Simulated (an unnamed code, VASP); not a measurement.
# GaP: VASP beside the unnamed code

One calculation is typed for both programs; each brings its own data sets and cutoff. How far apart do they land? The cell is taken from a series of VASP runs on this material, whose earlier steps may have relaxed, scaled or displaced it; both programs get it as it stands.

Program: the unnamed code. Level of theory: plane waves, with VASP 6.6.1 beside it; relaxation of cell and atoms at PBEsol with D3(BJ), zone-centre phonons at PBEsol with D3(BJ) and relaxation of cell and atoms at r2SCAN. Results are calculated unless marked as measured.

### 1. The structure

The structure is hexagonal, space group P6_3mc (No. 186). Conventional cell: a = 3.796 Å, b = 3.796 Å, c = 6.262 Å, α = 90.00°, β = 90.00°, γ = 120.00°. Nearest to Ga lie 4 P at 2.33 to 2.34 Å. Nearest to P lie 4 Ga at 2.33 to 2.34 Å. Farther neighbours are not listed.

As a file:

```cif
data_structure
_symmetry_space_group_name_H-M 'P 1'
_symmetry_Int_Tables_number 1
_cell_length_a 3.7963
_cell_length_b 3.7963
_cell_length_c 6.2615
_cell_angle_alpha 90.000
_cell_angle_beta 90.000
_cell_angle_gamma 120.000
_cell_volume 78.15
loop_
_atom_site_label
_atom_site_type_symbol
_atom_site_fract_x
_atom_site_fract_y
_atom_site_fract_z
_atom_site_occupancy
Ga1 Ga 0.33333 0.66667 0.00015 1
Ga2 Ga 0.66667 0.33333 0.50015 1
P3 P 0.33333 0.66667 0.37385 1
P4 P 0.66667 0.33333 0.87385 1
```

### 2. The unnamed code: relaxation of cell and atoms, PBEsol with D3(BJ)

The unnamed code runs on its default PAW (the set named soft_2) files.

The relaxed volume is the usual yardstick between codes: its relative difference is about their pressure difference at one cell divided by the bulk modulus.

input.yaml reads:

```yaml
crystal:
  lattice:
    - [3.7963300678, 0.0, 0.0]
    - [-1.8981650339, 3.2877182799, 0.0]
    - [0.0, 0.0, 6.2615164057]
  atoms:
    - { symbol: Ga, position: [0.3333333333, 0.6666666667, 0.000148416] }
    - { symbol: Ga, position: [0.6666666667, 0.3333333333, 0.500148416] }
    - { symbol: P, position: [0.3333333333, 0.6666666667, 0.373851584] }
    - { symbol: P, position: [0.6666666667, 0.3333333333, 0.873851584] }
hamiltonian:
  xc: pbesol
  pseudopotentials: { kind: paw }
  dispersion: d3bj
kpoints:
  mp_grid: { grid: [10, 10, 6] }
scf:
  occupations: { method: gaussian, width: 0.03 }
relax:
  f_tol: 0.01
  max_steps: 60
  cell: { stress_tol: 0.05 }
output:
  forces: true
  stress: true
```

On the command line:

```bash
$ dft run input.yaml --threads 4 --pin off --max-ram 9216MiB --backend cpu --events-out ev --progress --plain --runs-dir out
```

Numbers of over 12 decimals in the logs are rounded to 6 here.

What it wrote:

```text
Engine: dft, aarch64-unknown-linux-gnu
Pseudopotentials: kind: paw
Pseudopotential: Ga, paw, valence charge 13, recommended cutoff 420 eV (normal), Ga.paw
Pseudopotential: P, paw, valence charge 5, recommended cutoff 420 eV (normal), P.paw
Functional definition: PBEsol
  exchange = pbesol_x
  correlation = pbesol_c
Crystal: 4 atoms, lattice volume = 78.152 Å³
Basis set: ecut = 420 eV, 1521 PW (Γ), exchange–correlation on 54×54×90 points (8 copies of the dense FFT grid, shifted against one another)
Bands: 22, of which v1, the nominal top of the filled ones, is band 18 counted from 1 (17 counted from 0)
Symmetry: 12 space group operations
Space group: P63mc (ITA 186), of the structure as read, at distance tolerance 4.3e-5 Å
k-points: 56 of 600 (time reversal used)
Non-local potential: Ga, projectors of the file, l = 0: 2, l = 1: 2, l = 2: 3, l = 3: 1
Non-local potential: P, projectors of the file, l = 0: 2, l = 1: 2, l = 2: 2
PAW form: soft (Blöchl's): semilocal exchange-correlation on the pseudo side does not see the compensation charge
PAW frozen core: Ga, regenerated for the run's functional, and the local potential with it (the file was generated under x = pbe(κ = 0.804, μ = 0.219515), c = pbe(β = 0.066725))
PAW frozen core: P, regenerated for the run's functional, and the local potential with it (the file was generated under x = pbe(κ = 0.804, μ = 0.219515), c = pbe(β = 0.066725))
PAW one-centre angular grid: Ga, 590 points (default); XC on 64 Gauss nodes
PAW one-centre angular grid: P, 110 points (default); XC on 64 Gauss nodes
Initial density: superposition of atomic densities (neutral atoms: chi_scale 0, normalization atom), corrected by the library's trained network
Initial wavefunctions: pseudopotential atomic-orbital guess
Functional: x = pbesol(κ = 0.804, μ = 0.123457), c = pbesol(β = 0.046)
SCF iter   1: F=—  HF=-8969.241777 eV  |F-HF|=—  |Δ(HF+E_count)|=         —  Δρ=4.54e-3  dr2=2.49e-2  ethr=1.77e-3  ⟨swp⟩=6.5  Hψ=6324  notcnv=0
preconditioner: auto → Resta (q_TF=auto, 2.398 Å⁻¹)  ε∞=4.3  [insulator: Δε(μ)=1.299 eV  Ē_g=13.959 eV  σ=0.030 eV  W_gap=1.00  n_scr=22 (ndim 8)  ℏωp=25.2 eV  f_vac=0.018  D(μ)=0.00/eV (n_scr^D=0)  ε∞_Penn≈4.3]
SCF iter   2: F=—  HF=-8969.231034 eV  |F-HF|=—  |Δ(HF+E_count)|=   1.07e-2  Δρ=2.20e-3  dr2=4.87e-3  ethr=6.91e-5  ⟨swp⟩=2.1  Hψ=2161  notcnv=0
SCF iter   3: F=—  HF=-8969.230021 eV  |F-HF|=—  |Δ(HF+E_count)|=   1.01e-3  Δρ=7.68e-4  dr2=3.56e-4  ethr=1.35e-5  ⟨swp⟩=2.0  Hψ=2388  notcnv=0
SCF iter   4: F=—  HF=-8969.229800 eV  |F-HF|=—  |Δ(HF+E_count)|=   2.21e-4  Δρ=2.90e-4  dr2=1.04e-4  ethr=9.88e-7  ⟨swp⟩=2.0  Hψ=2244  notcnv=0
SCF iter   5: F=—  HF=-8969.229827 eV  |F-HF|=—  |Δ(HF+E_count)|=   2.74e-5  Δρ=9.86e-5  dr2=1.21e-5  ethr=2.90e-7  ⟨swp⟩=2.6  Hψ=1672  notcnv=0
SCF iter   6: F=—  HF=-8969.229837 eV  |F-HF|=—  |Δ(HF+E_count)|=   9.63e-6  Δρ=1.93e-5  dr2=3.36e-7  ethr=3.36e-8  ⟨swp⟩=2.0  Hψ=2076  notcnv=0
SCF iter   7: F=-8969.229837 eV  HF=-8969.229837 eV  |F-HF|=1.32e-8  |Δ(HF+E_count)|=   5.98e-7  Δρ=3.05e-6  dr2=8.14e-9  ethr=2.78e-10  ⟨swp⟩=5.3  Hψ=4742  notcnv=0
SCF 1 converged in 7 iterations: F = -8969.229837 eV  dr2 = 8.14e-9
  greatest PAW one-centre occupation: 0.994 electrons in one spin orbital (limit 2), on the Ga atom at site 1 (counted from 0), in its partial waves of l = 2
relax step   1: F+E_penalty+E_count = -8969.22983727 eV  Δ(F+E_penalty+E_count) = +0.000e0 eV  max|allowed force component| = 7.621e-4 eV/Å  Δτ_max = 0.0000 Å  P = +0.157 GPa  Ω = 78.152 Å³  (7 SCF iters, dr2 threshold 1.00e-7 eV, accepted)
[...]
relax step   2: F+E_penalty+E_count = -8969.22987164 eV  Δ(F+E_penalty+E_count) = -3.437e-5 eV  max|allowed force component| = 1.570e-4 eV/Å  Δτ_max = 0.0000 Å  P = +0.047 GPa  Ω = 78.246 Å³  energy of the carried Pulay correction = -2.592e-5 eV  (4 SCF iters, dr2 threshold 6.21e-8 eV, accepted)
[...]
relax step   3: F+E_penalty+E_count = -8969.22990127 eV  Δ(F+E_penalty+E_count) = -2.963e-5 eV  max|allowed force component| = 1.581e-4 eV/Å  Δτ_max = 0.0000 Å  P = +0.047 GPa  Ω = 78.246 Å³  stress off target by 4.81e-2 GPa  SCF on the basis re-selected at this cell (its energy is not comparable with the rows above)  (5 SCF iters)
basis re-selected at this cell: Δ(F+E_penalty+E_count) = -2.963e-5 eV, ΔP = +0.000 GPa vs the last step (what re-selecting the basis moved, of the pressure what is left beyond the Pulay correction that the steps carried, after the strain that the cell walked since its last selection, with what the two solves' SCF thresholds leave and, on support functions, any second-order correction that the steps lacked; it is no m [...]
SCF converged after 5 iterations
Free energy (F): -8969.229901 eV
Harris-Foulkes:  -8969.229901 eV  (|F-HF|=1.09e-11)
Internal energy: -8969.229901 eV  (E = F + TS)
E sigma→0 (E₀):  -8969.229901 eV
Fermi energy:    8.220940 eV
--- Per-component energies (eV) ---
  E_band       = -108.071036
  E_kinetic    = 374.401332
  E_local      = -4362.531274  (includes V_loc(G=0)·N_el)
  E_nonlocal   = 920.274316
  E_hartree    = 2018.169022
  E_xc         = -260.456472
  E_vxc        = -239.461934  (∫ρ·V_xc dr)
  E_paw        = -5006.977858  (= ΣΔE_a)
  E_vpaw       = -837.091711  (= ΣTr[D̂ρ^β])
  E_aug_tail   = -0.000229  (compensation charges beyond the density's cutoff)
  E_ewald      = -2652.762098
  E_disp       = -1.164789  (pairwise vdW)
  E_core_change = 1.818148  (= ΣΔE_core)
  E_smearing   = -0.000000  (= −TS)
  E_closure    = 0.000000  (closes the sum)
  Σ components = -8969.229901   (vs F -8969.229901, Δ=0.00e0)
--- Forces (eV/Å), atoms counted from 1 ---
  atom   1  Ga     0.00000000     0.00000000     0.00015813
  atom   2  Ga     0.00000000    -0.00000000     0.00015813
  atom   3  P     -0.00000000     0.00000000    -0.00015815
  atom   4  P      0.00000000    -0.00000000    -0.00015815
  max |Σ_I F_I| component: 3.62e-8 eV/Å
--- Stress (GPa, compression-positive) ---
        0.048081       0.000000       0.000000
        0.000000       0.048081       0.000000
        0.000000       0.000000       0.044240
  P = ⅓ Tr σ = 0.0468 GPa (0.468 kbar)
--- Relaxed structure (2 steps of the walk, 2 accepted, 1 SCFs on fresh bases) ---
  F+E_penalty+E_count = -8969.22990127 eV   max|allowed force component| = 1.581e-4 eV/Å   (the final SCF, on the basis selected at the relaxed cell)
  cell:  # Å, volume = 78.2465 Å³
    - [3.797856, 0.0, 0]
    - [-1.898928, 3.289040, 0]
    - [0, 0, 6.264077]
  atoms:
    - { symbol: Ga, position: [0.333333, 0.666667, 0.000149975] }
    - { symbol: Ga, position: [0.666667, 0.333333, 0.500150] }
    - { symbol: P, position: [0.333333, 0.666667, 0.373850] }
    - { symbol: P, position: [0.666667, 0.333333, 0.873850] }
```

It took 5.1 s on 4 threads of Arm Neoverse V2, shared host; peak memory 0.39 GiB; 19 s of CPU time.

### 3. VASP: relaxation of cell and atoms, PBEsol with D3(BJ)

The same cell, functional, mesh and smearing now go to VASP, with its own data sets and cutoff.

Lines of VASP's logs that name or quote its potential files are left out.

INCAR reads:

```
SYSTEM = GaP
PREC = Accurate
ENCUT = 450
EDIFF = 1E-07
NELM = 100
ISMEAR = 0
SIGMA = 0.03
LREAL = .FALSE.
ALGO = Normal
GGA = PS
IVDW = 12
NBANDS = 24
LORBIT = 11
LWAVE = .FALSE.
LCHARG = .FALSE.
KPAR = 8
IBRION = 2
NSW = 50
ISIF = 3
EDIFFG = -0.002
```

POSCAR reads:

```
GaP
1.0
    3.7963300678      0.0000000000      0.0000000000
   -1.8981650339      3.2877182799      0.0000000000
    0.0000000000      0.0000000000      6.2615164057
Ga P
2 2
Direct
    0.3333333333      0.6666666667      0.0001484160
    0.6666666667      0.3333333333      0.5001484160
    0.3333333333      0.6666666667      0.3738515840
    0.6666666667      0.3333333333      0.8738515840
```

KPOINTS reads:

```
Automatic mesh
0
Gamma
10 10 6
0 0 0
```

The projector-augmented-wave data sets are Ga_d and P (PBE family, release 64).

On the command line:

```bash
$ mpirun -np 8 vasp_std
```

What it wrote:

```text
[banner, memory and clock lines left out]
running    8 mpi-ranks, on    1 nodes
 distrk:  each k-point on    1 cores,    8 groups
 distr:  one band on    1 cores,    1 groups

 POSCAR found type information on POSCAR GaP
 POSCAR found :  2 types and       4 ions
|                                                                             |
|           W    W    AA    RRRRR   N    N  II  N    N   GGGG   !!!           |
|           W    W   A  A   R    R  NN   N  II  NN   N  G    G  !!!           |
|           W    W  A    A  R    R  N N  N  II  N N  N  G       !!!           |
|           W WW W  AAAAAA  RRRRR   N  N N  II  N  N N  G  GGG   !            |
|           WW  WW  A    A  R   R   N   NN  II  N   NN  G    G                |
|           W    W  A    A  R    R  N    N  II  N    N   GGGG   !!!           |
|                                                                             |
|     For optimal performance we recommend to set                             |
|       NCORE = 2 up to number-of-cores-per-socket                            |
|     NCORE specifies how many cores store one orbital (NPAR=cpu/NCORE).      |
|     This setting can greatly improve the performance of VASP for DFT.       |
|     The default, NCORE=1 might be grossly inefficient on modern             |
|     multi-core architectures or massively parallel machines. Do your        |
|     Unfortunately you need to use the default for GW and RPA                |
|     calculations (for HF NCORE is supported but not extensively tested      |
|     yet).                                                                   |
|                                                                             |

|                                                                             |
|               ----> ADVICE to this user running VASP <----                  |
|                                                                             |
|     You enforced a specific xc type in the INCAR file but a different       |
|     [... a line on the potential file left out ...]
|     I HOPE YOU KNOW WHAT YOU ARE DOING!                                     |
|                                                                             |

 LDA part: xc-table for (Slater+PW92), standard interpolation
 POSCAR, INCAR and KPOINTS ok, starting setup
 FFT: planning ... GRIDC
 FFT: planning ... GRID_SOFT
 FFT: planning ... GRID
 WAVECAR not read
 entering main loop
       N       E                     dE             d eps       ncg     rms          rms(c)
DAV:   1     0.231904143554E+03    0.23190E+03   -0.16218E+04  2720   0.208E+03
DAV:   2     0.430023187174E+01   -0.22760E+03   -0.22068E+03  3024   0.448E+02
DAV:   3    -0.197120583885E+02   -0.24012E+02   -0.23858E+02  3320   0.118E+02
DAV:   4    -0.203830030140E+02   -0.67094E+00   -0.67037E+00  3392   0.220E+01
DAV:   5    -0.203997277329E+02   -0.16725E-01   -0.16716E-01  3536   0.298E+00    0.611E+00
DAV:   6    -0.198823444370E+02    0.51738E+00   -0.94467E-01  3896   0.158E+01    0.369E+00
DAV:   7    -0.198015499417E+02    0.80794E-01   -0.40777E-01  3424   0.394E+00    0.133E+00
DAV:   8    -0.197977954227E+02    0.37545E-02   -0.73372E-02  3464   0.367E+00    0.250E-01
DAV:   9    -0.197973872558E+02    0.40817E-03   -0.10066E-02  3448   0.194E+00    0.813E-02
DAV:  10    -0.197973596480E+02    0.27608E-04   -0.13301E-03  3680   0.461E-01    0.357E-02
DAV:  11    -0.197974362723E+02   -0.76624E-04   -0.24502E-04  3624   0.131E-01    0.278E-02
DAV:  12    -0.197974309480E+02    0.53243E-05   -0.26435E-05  3232   0.559E-02    0.231E-02
DAV:  13    -0.197974297425E+02    0.12055E-05   -0.70558E-06  3808   0.110E-02    0.835E-03
DAV:  14    -0.197974292637E+02    0.47883E-06   -0.25810E-06  3928   0.243E-02    0.693E-03
DAV:  15    -0.197974292901E+02   -0.26372E-07   -0.28438E-07  3104   0.389E-03
   1 F= -.20963309E+02 E0= -.20963309E+02  d E =-.209633E+02
 curvature:   0.00 expect dE= 0.000E+00 dE for cont linesearch  0.000E+00
 trial: gam= 0.00000 g(F)=  0.375E-07 g(S)=  0.420E-04 ort = 0.000E+00 (trialstep = 0.100E+01)
 search vector abs. value=  0.420E-04
 bond charge predicted
       N       E                     dE             d eps       ncg     rms          rms(c)
DAV:   1    -0.197964268160E+02    0.10024E-02   -0.61821E-03  3584   0.130E+00    0.125E-01
DAV:   2    -0.197960780376E+02    0.34878E-03   -0.81047E-04  3616   0.528E-01    0.586E-02
DAV:   3    -0.197959852886E+02    0.92749E-04   -0.12766E-04  3760   0.183E-01    0.113E-02
DAV:   4    -0.197959785104E+02    0.67782E-05   -0.17046E-05  3200   0.500E-02    0.450E-03
DAV:   5    -0.197959777298E+02    0.78059E-06   -0.10404E-06  3664   0.110E-02    0.120E-03
DAV:   6    -0.197959777732E+02   -0.43348E-07   -0.18697E-07  2112   0.543E-03
   2 F= -.20963293E+02 E0= -.20963293E+02  d E =0.153780E-04
 trial-energy change:    0.000015  1 .order    0.000007   -0.000042    0.000056
 step:   0.3169(harm=  0.4294)  dis= 0.00001  next Energy=   -20.963315 (dE=-0.639E-05)
 bond charge predicted
       N       E                     dE             d eps       ncg     rms          rms(c)
DAV:   1    -0.197971881039E+02   -0.12104E-02   -0.28972E-03  3576   0.895E-01    0.851E-02
DAV:   2    -0.197970261319E+02    0.16197E-03   -0.37588E-04  3616   0.357E-01    0.400E-02
DAV:   3    -0.197969816777E+02    0.44454E-04   -0.59556E-05  3704   0.126E-01    0.767E-03
DAV:   4    -0.197969777750E+02    0.39027E-05   -0.81136E-06  3184   0.347E-02    0.305E-03
DAV:   5    -0.197969769621E+02    0.81292E-06   -0.48050E-07  3152   0.744E-03    0.863E-04
DAV:   6    -0.197969768438E+02    0.11832E-06   -0.95014E-08  1528   0.394E-03    0.274E-04
DAV:   7    -0.197969768387E+02    0.50823E-08   -0.13455E-08  1432   0.111E-03
   3 F= -.20963311E+02 E0= -.20963311E+02  d E =-.234555E-05
 curvature:  -0.21 expect dE=-0.128E-06 dE for cont linesearch -0.120E-06
 trial: gam= 0.00000 g(F)=  0.275E-08 g(S)=  0.620E-06 ort =-0.494E-05 (trialstep = 0.863E+00)
 search vector abs. value=  0.623E-06
 reached required accuracy - stopping structural energy minimisation
```

From OUTCAR (step 3):

```text
ion  position               nearest neighbor table
   1  0.333  0.667  0.000-   4 2.33   4 2.33   4 2.33   3 2.34
   2  0.667  0.333  0.500-   3 2.33   3 2.33   3 2.33   4 2.34
   3  0.333  0.667  0.374-   2 2.33   2 2.33   2 2.33   1 2.34
   4  0.667  0.333  0.874-   1 2.33   1 2.33   1 2.33   2 2.34

  LATTYP: Found a hexagonal cell.
 ALAT       =     3.7963300678
 C/A-ratio  =     1.6493603807

 Subroutine GETGRP returns: Found 12 space group operations
 (whereof  6 operations were pure point group operations)

The static configuration has the point symmetry C_3v.
 The point group associated with its full space group is C_6v.

 Found     56 irreducible k-points:

   k-points           NKPTS =     56   k-points in BZ     NKDIM =     56   number of bands    NBANDS=     24

   dimension x,y,z NGX =    28 NGY =   28 NGZ =   48
   dimension x,y,z NGXF=    56 NGYF=   56 NGZF=   96

   ENCUT  =  450.0 eV  33.07 Ry    5.75 a.u.   6.57  6.57 10.83*2*pi/ulx,y,z

   NELECT =      36.0000    total number of electrons

 k-points in reciprocal lattice and weights: Automatic mesh
   0.00000000  0.00000000  0.00000000       0.002
   0.10000000  0.00000000  0.00000000       0.010
   0.20000000  0.00000000  0.00000000       0.010
   0.30000000  0.00000000  0.00000000       0.010
   0.40000000  0.00000000  0.00000000       0.010
   0.50000000  0.00000000  0.00000000       0.005
   0.10000000  0.10000000  0.00000000       0.010
   0.20000000  0.10000000  0.00000000       0.020
   0.30000000  0.10000000  0.00000000       0.020
[...]
0.40000000  0.20000000  0.50000000       0.010
   0.30000000  0.30000000  0.50000000       0.010

 Edisp (eV)   -1.16732

 average (electrostatic) potential at core
       1 -64.8769       2 -64.8769       3 -83.0538       4 -83.0538

 E-fermi :   5.2401

 k-point     1 :       0.0000    0.0000    0.0000
  band No.  band energies     occupation
    ...
     14       3.7300      2.00000
     15       3.7300      2.00000
     16       4.8429      2.00000
     17       5.0479      2.00000
     18       5.0479      2.00000
     19       6.4192      0.00000
     20       7.0996      0.00000
     21       8.6079      0.00000
     22       8.6079      0.00000
     23       9.0093      0.00000
    ...

 k-point     2 :       0.1000    0.0000    0.0000
  band No.  band energies     occupation
    ...
     14       2.8373      2.00000
     15       3.5026      2.00000
     16       4.1313      2.00000
     17       4.7022      2.00000
     18       4.9009      2.00000
     19       7.1028      0.00000
     20       7.6207      0.00000
     21       8.5268      0.00000
     22       8.8760      0.00000
     23       9.3275      0.00000
    ...

 k-point     3 :       0.2000    0.0000    0.0000
  band No.  band energies     occupation
    ...
     14       1.4370      2.00000
     15       2.6076      2.00000
     16       3.0232      2.00000
     17       4.2494      2.00000
     18       4.5369      2.00000
     19       7.1357      0.00000
     20       8.1137      0.00000
     21       9.3394      0.00000
     22       9.4085      0.00000
     23       9.4182      0.00000
    ...

 Edisp (eV)   -1.16633

  Total       0.00346     0.00346     0.00524     0.00000    -0.00000     0.00000
  in kB       0.07093     0.07093     0.10749     0.00000    -0.00000     0.00000
  external pressure =        0.08 kB  Pullay stress =        0.00 kB

  energy-cutoff  :      450.00
  volume of cell :       78.12
      direct lattice vectors                 reciprocal lattice vectors
     3.795823571  0.000000000 -0.000000000     0.263447439  0.152101450  0.000000000
    -1.897911785  3.287279641  0.000000000     0.000000000  0.304202900  0.000000000
     0.000000000 -0.000000000  6.260743626     0.000000000  0.000000000  0.159725435

 POSITION                                       TOTAL-FORCE (eV/Angst)
 -----------------------------------------------------------------------------------
     -0.00000      2.19152      0.00092        -0.000000      0.000000     -0.000119
      1.89791      1.09576      3.13129         0.000000     -0.000000     -0.000119
     -0.00000      2.19152      2.34060        -0.000000      0.000000      0.000119
      1.89791      1.09576      5.47097        -0.000000     -0.000000      0.000119
 -----------------------------------------------------------------------------------
    total drift:                               -0.000000      0.000000     -0.000346

  FREE ENERGIE OF THE ION-ELECTRON SYSTEM (eV)
  ---------------------------------------------------
  free  energy   TOTEN  =       -20.9633109577 eV

  energy  without entropy=      -20.9633109577  energy(sigma->0) =      -20.96331096

 reached required accuracy - stopping structural energy minimisation

 total charge
# of ion       s       p       d       tot
------------------------------------------
    1        0.866   0.892  10.020  11.779
    2        0.866   0.892  10.020  11.779
    3        1.015   1.531   0.000   2.547
    4        1.015   1.531   0.000   2.547
--------------------------------------------------
tot          3.763   4.847  20.041  28.651

[... 3 further parts left out ...]
```

CONTCAR:

```
GaP
   1.00000000000000
     3.7958235706688117    0.0000000000000000   -0.0000000000000000
    -1.8979117853344059    3.2872796405174332    0.0000000000000000
     0.0000000000000000   -0.0000000000000000    6.2607436257200453
  Ga              P
     2     2
Direct
     0.3333333332999970    0.6666666667000030    0.0001473410570664
     0.6666666667000030    0.3333333332999970    0.5001473410570665
     0.3333333332999970    0.6666666667000030    0.3738526589429360
     0.6666666667000030    0.3333333332999970    0.8738526589429358
```

[end of part 1 of 2]

[Lines on the potential files, build, host, timing and source positions are cut from VASP's logs without a mark.]

[Logs are printed without paths, hosts, clocks, repeated set-up lines and the standing remarks that a program may print on its own settings, such as how far it seeks lower states.]

[Hosts, paths, dates, database ids (printed as entryN), source tags and the programs' standing remarks are cut or masked in the printed files.]
